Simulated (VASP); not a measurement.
# ZrTiN2 (R-3m) in VASP: single point with r2SCAN

Aim: the single point of ZrTiN2 with r2SCAN.

Program: VASP 6.6.1. These are calculated values, not measurements. Logs are shortened: lines on timing, memory, paths and dates and some standing lists are left out, and cuts for length are marked.

## 1. The cell of the first run

The structure is trigonal, space group R-3m (No. 166). The conventional cell has a = 3.129 Å, b = 3.129 Å, c = 15.265 Å, α = 90.00°, β = 90.00°, γ = 120.00°. Within 3.0 Å of Zr (site symmetry -3m) lie 6 N at 2.26 Å. Ti (site symmetry -3m) has 6 N at 2.16 Å within 2.9 Å. N (site symmetry 3m) has 3 Ti at 2.16 Å and 3 Zr at 2.26 Å and 3 N at 2.98 Å within 3.0 Å.

## 2. Single point, r2SCAN

POSCAR

```
ZrTiN2
1.0
    1.5647423761      0.9034045978      5.0883331568
   -1.5647423761      0.9034045978      5.0883331568
    0.0000000000     -1.8068086984      5.0883332451
Zr Ti N
1 1 2
Direct
    0.5000000000      0.5000000000      0.5000000000
    0.0000000000      0.0000000000      0.0000000000
    0.7444759999      0.7444759999      0.7444759999
    0.2555240001      0.2555240001      0.2555240001
```

INCAR.step1

```
SYSTEM = ZrTiN2
  PREC = Accurate
  ENCUT = 520
  ISMEAR = 0
  SIGMA = 0.05
  LREAL = .FALSE.
  LASPH = .TRUE.
  NELM = 80
  NBANDS = 25
  GGA = PE
  ALGO = Normal
  EDIFF = 1E-4
  LWAVE = .TRUE.
  LCHARG = .FALSE.
```

INCAR.step2

```
SYSTEM = ZrTiN2
  PREC = Accurate
  ENCUT = 520
  EDIFF = 1E-6
  ISMEAR = 0
  SIGMA = 0.05
  LREAL = .FALSE.
  LASPH = .TRUE.
  NELM = 80
  ALGO = Normal
  ISIF = 2
  LWAVE = .FALSE.
  LCHARG = .FALSE.
  METAGGA = R2SCAN
  LMIXTAU = .TRUE.
  NBANDS = 25
  ISTART = 1
```

KPOINTS

```
regular mesh
0
G
  8 8 8
  0 0 0
```

Potentials or basis: VASP PAW PBE potentials, release 64 (Zr_sv, Ti_sv, N).

Run with:

```
> cat potpaw_PBE.64/Zr_sv/POTCAR potpaw_PBE.64/Ti_sv/POTCAR potpaw_PBE.64/N/POTCAR > POTCAR
> cp INCAR.step1 INCAR
> mpirun -np 1 vasp_std > vasp.out
> cp INCAR.step2 INCAR
> mpirun -np 1 vasp_std > vasp.out
```

OUTCAR:

```text
SYSTEM = ZrTiN2
   PREC = Accurate
   ENCUT = 520
   EDIFF = 1E-6
   ISMEAR = 0
   LREAL = .FALSE.
   LASPH = .TRUE.
   NELM = 80
   ISIF = 2
   METAGGA = R2SCAN
   ISTART = 1

 ion  position               nearest neighbor table
   1  0.500  0.500  0.500-   4 2.26   4 2.26   3 2.26   3 2.26   4 2.26   3 2.26   2 3.12   2 3.12
                             2 3.12   2 3.12   2 3.12   2 3.12
   2  0.000  0.000  0.000-   3 2.16   3 2.16   4 2.16   4 2.16   3 2.16   4 2.16   1 3.12   1 3.12
                             1 3.12   1 3.12   1 3.12   1 3.12
   3  0.744  0.744  0.744-   2 2.16   2 2.16   2 2.16   1 2.26   1 2.26   1 2.26
   4  0.256  0.256  0.256-   2 2.16   2 2.16   2 2.16   1 2.26   1 2.26   1 2.26

  LATTYP: Found a trigonal (rhomboedric) cell.
 ALAT       =     5.3996011784
 COS(alpha) =     0.8320452398

  Lattice vectors:

 A1 = (   1.5647423761,   0.9034045978,   5.0883331568)
 A2 = (  -1.5647423761,   0.9034045978,   5.0883331568)
 A3 = (   0.0000000000,  -1.8068086984,   5.0883332451)

Analysis of symmetry for initial positions (statically):
=====================================================================
 Subroutine PRICEL returns:
 Original cell was already a primitive cell.

 Routine SETGRP: Setting up the symmetry group for a
 trigonal (rhombohedral) supercell.

 Subroutine GETGRP returns: Found 12 space group operations
 (whereof 12 operations were pure point group operations)
 out of a pool of 12 trial point group operations.

The static configuration has the point symmetry D_3d.

Analysis of symmetry for dynamics (positions and initial velocities):
=====================================================================
 Subroutine PRICEL returns:
 Original cell was already a primitive cell.

 Routine SETGRP: Setting up the symmetry group for a
 trigonal (rhombohedral) supercell.

 Subroutine GETGRP returns: Found 12 space group operations
 (whereof 12 operations were pure point group operations)
 out of a pool of 12 trial point group operations.

The dynamic configuration has the point symmetry D_3d.

 Subroutine INISYM returns: Found 12 space group operations
 (whereof 12 operations are pure point group operations),
 and found     1 'primitive' translations

----------------------------------------------------------------------------------------

                                     Primitive cell

  volume of cell :      43.1571

  direct lattice vectors                    reciprocal lattice vectors
     1.564742376  0.903404598  5.088333157     0.319541419  0.184487327  0.065509331
    -1.564742376  0.903404598  5.088333157    -0.319541419  0.184487327  0.065509331
     0.000000000 -1.806808698  5.088333245     0.000000000 -0.368974647  0.065509349

  length of vectors
     5.399601178  5.399601178  5.399601178     0.374744933  0.374744933  0.374744933

  position of ions in fractional coordinates (direct lattice)
     0.500000000  0.500000000  0.500000000
     0.000000000  0.000000000  0.000000000
     0.744476000  0.744476000  0.744476000
     0.255524000  0.255524000  0.255524000

  ion indices of the primitive-cell ions
   primitive index   ion index
                 1           1
                 2           2
                 3           3
                 4           4

----------------------------------------------------------------------------------------

 KPOINTS: regular mesh

Automatic generation of k-mesh.
 Grid dimensions read from file:
 generate k-points for:    8    8    8

 Generating k-lattice:

  Cartesian coordinates                     Fractional coordinates (reciprocal lattice)
     0.039942677  0.023060916  0.008188666     0.125000000 -0.000000000 -0.000000000
    -0.039942677  0.023060916  0.008188666    -0.000000000  0.125000000 -0.000000000
     0.000000000 -0.046121831  0.008188669     0.000000000  0.000000000  0.125000000

  Length of vectors
     0.046843117  0.046843117  0.046843117

  Shift w.r.t. Gamma in fractional coordinates (k-lattice)
     0.000000000  0.000000000  0.000000000

 Subroutine IBZKPT returns following result:
 ===========================================

 Found     65 irreducible k-points:

 Following reciprocal coordinates:
            Coordinates               Weight
  0.000000  0.000000  0.000000      1.000000
  0.125000  0.000000 -0.000000      6.000000
  0.250000  0.000000 -0.000000      6.000000
  0.375000  0.000000 -0.000000      6.000000
  0.500000  0.000000 -0.000000      3.000000
  0.125000  0.125000 -0.000000      6.000000
[... 16 lines left out ...]
  0.250000  0.125000  0.125000      6.000000
  0.375000  0.125000  0.125000      6.000000
 [... further k-points ...]
   k-points           NKPTS =     65   k-points in BZ     NKDIM =     65   number of bands    NBANDS=     25
   number of dos      NEDOS =    301   number of ions     NIONS =      4
   total plane-waves  NPLWV =  64000
   dimension x,y,z NGX =    40 NGY =   40 NGZ =   40
   dimension x,y,z NGXF=    80 NGYF=   80 NGZF=   80
   ions per type =               1   1   2
   NGX,Y,Z   is equivalent  to a cutoff of  12.32, 12.32, 12.32 a.u.
   NGXF,Y,Z  is equivalent  to a cutoff of  24.63, 24.63, 24.63 a.u.
 SYSTEM =  ZrTiN2
   PREC   = accura    normal or accurate (medium, high low for compatibility)
   ISTART =      1    job   : 0-new  1-cont  2-samecut
   ICHARG =      0    charge: 1-file 2-atom 10-const
   ISPIN  =      1    spin polarized calculation?
   LNONCOLLINEAR =      F non collinear calculations
   LSORBIT =      F    spin-orbit coupling
   LASPH  =      T    aspherical Exc in radial PAW
   ENCUT  =  520.0 eV  38.22 Ry    6.18 a.u.  10.04 10.04 10.04*2*pi/ulx,y,z
   NELM   =     80;   NELMIN=  2; NELMDL=  0     # of ELM steps
   EDIFF  = 0.1E-05   stopping-criterion for ELM
   LREAL  =      F    real-space projection
   EDIFFG = 0.1E-04   stopping-criterion for IOM
   NSW    =      0    number of steps for IOM
   IBRION =     -1    ionic relax: 0-MD 1-quasi-New 2-CG
   NFREE  =      0    steps in history (QN), initial steepest desc. (CG)
   ISIF   =      2    stress and relaxation
   ISYM   =      2    0-nonsym 1-usesym 2-fastsym
   POTIM  = 0.5000    time-step for ionic-motion
   TEBEG  =    0.0;   TEEND  =   0.0 temperature during run
   PSTRESS=    0.0 pullay stress
   NELECT =      34.0000    total number of electrons
   NUPDOWN=      -1.0000    fix difference up-down
   EMIN   =  10.00;   EMAX   =-10.00  energy-range for DOS
   EFERMI =   0.00;   METHOD = LEGACY
   ISMEAR =     0;   SIGMA  =   0.05  broadening in eV -4-tet -1-fermi 0-gaus
   EFERMI_NEDOS =   21; number of points for ismear=-14 and -15
   IALGO  =     38    algorithm
   IMIX   =      4    mixing-type and parameters
     AMIX     =   0.40;   BMIX     =  1.00
     AMIX_MAG =   1.60;   BMIX_MAG =  1.00
  volume/ion in A,a.u.               =      10.79        72.81
  Fermi-wavevector in a.u.,A,eV,Ry     =   1.511996  2.857257 31.104695  2.286131
  Thomas-Fermi vector in A             =   2.621979
   LORBIT       =      0    0 simple, 1 ext, 2 COOP (PROOUT), +10 PAW based schemes
   METAGGA = R2SCAN    functional components
   LHFCALC =     F    Hartree Fock is set to
   AEXX    =    0.0000 exact exchange contribution
   IVDW    =     0    specifies the selected vdW correction
   LEPSILON=     F    determine dielectric tensor
   LRPA    =     F    only Hartree local field effects (RPA)
 non-spin polarized calculation
 Gauss-broadening in eV      SIGMA  =   0.05
  energy-cutoff  :      520.00
  volume of cell :       43.16
 maximum number of plane-waves:      1184
   NGX = 21   NGY = 21   NGZ = 21

 number of electron      34.0000002 magnetization

 Free energy of the ion-electron system (eV)
  ---------------------------------------------------
  ext. energy  EPLUGINS =         0.00000000
  ---------------------------------------------------
  free energy    TOTEN  =       -61.64106577 eV

  energy without entropy =      -61.63789721  energy(sigma->0) =      -61.63948149

 E-fermi :  11.8795     XC(G=0): -13.5607

 val. band max:       11.8763095229   @ k =   0.3750   0.3750   0.2500
 cond. band min:      11.8837777420   @ k =   0.3750   0.3750   0.2500
 fundamental gap:      0.0074682190
 Fermi energy:        11.8794792557

 k-point     1 :       0.0000    0.0000    0.0000
  band No.  band energies     occupation
      1     -48.4603      2.00000
      2     -39.4018      2.00000
      3     -23.7574      2.00000
      4     -23.5386      2.00000
      5     -23.5386      2.00000
      6     -17.0426      2.00000
[... 17 lines left out ...]
     24      14.5166      0.00000
     25      16.5498      0.00000

 k-point     2 :       0.1250    0.0000   -0.0000
  band No.  band energies     occupation
      1     -48.4546      2.00000
      2     -39.3807      2.00000
      3     -23.7441      2.00000
      4     -23.5876      2.00000
      5     -23.5490      2.00000
      6     -17.0037      2.00000
[... 17 lines left out ...]
     24      14.5002      0.00000
     25      17.3129      0.00000

 k-point     3 :       0.2500    0.0000   -0.0000
  band No.  band energies     occupation
      1     -48.4410      2.00000
      2     -39.3293      2.00000
      3     -23.7158      2.00000
      4     -23.7004      2.00000
      5     -23.5741      2.00000
      6     -16.9550      2.00000
[... 17 lines left out ...]
     24      15.2886      0.00000
     25      17.1382      0.00000

 k-point     4 :       0.3750    0.0000   -0.0000
  band No.  band energies     occupation
      1     -48.4273      2.00000
      2     -39.2773      2.00000
      3     -23.8198      2.00000
      4     -23.6788      2.00000
      5     -23.5990      2.00000
      6     -17.3458      2.00000
[... 17 lines left out ...]
     24      15.8326      0.00000
     25      17.7237      0.00000
[... 477 lines left out ...]
 k-point    22 :       0.1250    0.1250    0.1250
  band No.  band energies     occupation
      1     -48.4603      2.00000
      2     -39.4020      2.00000
      3     -23.7547      2.00000
      4     -23.5386      2.00000
      5     -23.5386      2.00000
      6     -17.0515      2.00000
[... 17 lines left out ...]
     24      14.3997      0.00000
     25      16.6156      0.00000

 k-point    23 :       0.2500    0.1250    0.1250
  band No.  band energies     occupation
      1     -48.4546      2.00000
      2     -39.3809      2.00000
      3     -23.7405      2.00000
      4     -23.5878      2.00000
      5     -23.5490      2.00000
      6     -17.0153      2.00000
[... 17 lines left out ...]
     24      14.8628      0.00000
     25      17.2447      0.00000

 k-point    24 :       0.3750    0.1250    0.1250
  band No.  band energies     occupation
      1     -48.4410      2.00000
      2     -39.3295      2.00000
      3     -23.7156      2.00000
      4     -23.6983      2.00000
      5     -23.5740      2.00000
      6     -16.9509      2.00000
[... 17 lines left out ...]
     24      15.1116      0.00000
     25      16.6814      0.00000

 [... further k-points ...]

------------------------ aborting loop because EDIFF is reached ----------------------------------------

  FORCE on cell =-STRESS in cart. coord.  units (eV):
  Direction    XX          YY          ZZ          XY          YZ          ZX
  --------------------------------------------------------------------------------------
  -------------------------------------------------------------------------------------
  Total        0.3105076      0.3105076     -0.0171512      0.0000000     -0.0000000      0.0000000
  in kB       11.5273912     11.5273912     -0.6367279      0.0000000     -0.0000004      0.0000000
  external PRESSURE =       7.4726849 kB  Pullay stress =       0.0000000 kB

 VOLUME and BASIS-vectors are now :
 -----------------------------------------------------------------------------
  energy-cutoff  :      520.00
  volume of cell :       43.16
      direct lattice vectors                 reciprocal lattice vectors
     1.564742376  0.903404598  5.088333157     0.319541419  0.184487327  0.065509331
    -1.564742376  0.903404598  5.088333157    -0.319541419  0.184487327  0.065509331
     0.000000000 -1.806808698  5.088333245     0.000000000 -0.368974647  0.065509349

 POSITION                                       TOTAL-FORCE (eV/Angst)
 -----------------------------------------------------------------------------------
      0.00000      0.00000      7.63250         0.000000      0.000000      0.000000
      0.00000      0.00000      0.00000        -0.000000      0.000000     -0.000000
      0.00000      0.00000     11.36443        -0.000000      0.000000      0.022608
      0.00000      0.00000      3.90057        -0.000000     -0.000000     -0.022608
 -----------------------------------------------------------------------------------
    total drift:                               -0.000000      0.000000      0.000000

  FREE ENERGIE OF THE ION-ELECTRON SYSTEM (eV)
  ---------------------------------------------------
  free  energy   TOTEN  =       -61.6410657685 eV

  energy  without entropy=      -61.6378972094  energy(sigma->0) =      -61.63948149
```

Run time: 4.4 min. Hardware: 1 thread of Intel Xeon 6975P-C (Granite Rapids), shared host; peak memory 0.3 GiB.

What came out:

- Free energy: -61.6411 eV
- Pressure: 0.7 GPa
- Largest force: 0.023 eV/Å
- Band gap on the k mesh: zero (bands 17 and 18 overlap by 1.29 eV)

Forces in eV/Å, atoms in the order of the input:
```
Zr   0.000  0.000  0.000
Ti   0.000  0.000  0.000
N    0.000  0.000  0.023
N    0.000  0.000 -0.023
```

Levels at points of the mesh, in eV from the Fermi level:
```csv
k point,band 15,band 16,band 17,band 18,band 19,band 20
"(0.00, 0.00, 0.00)",-2.67,-2.59,-0.50,-0.50,-0.47,1.03
"(0.50, 0.00, 0.00)",-4.88,-4.73,-0.42,-0.38,1.71,1.92
"(0.50, 0.50, 0.00)",-3.56,-3.46,-3.29,1.62,1.83,2.39
"(0.50, 0.50, 0.50)",-4.69,-4.69,0.38,0.38,0.52,0.93
```

Caveat: the PAW data sets were made with another functional, which shifts forces and pressure a little.
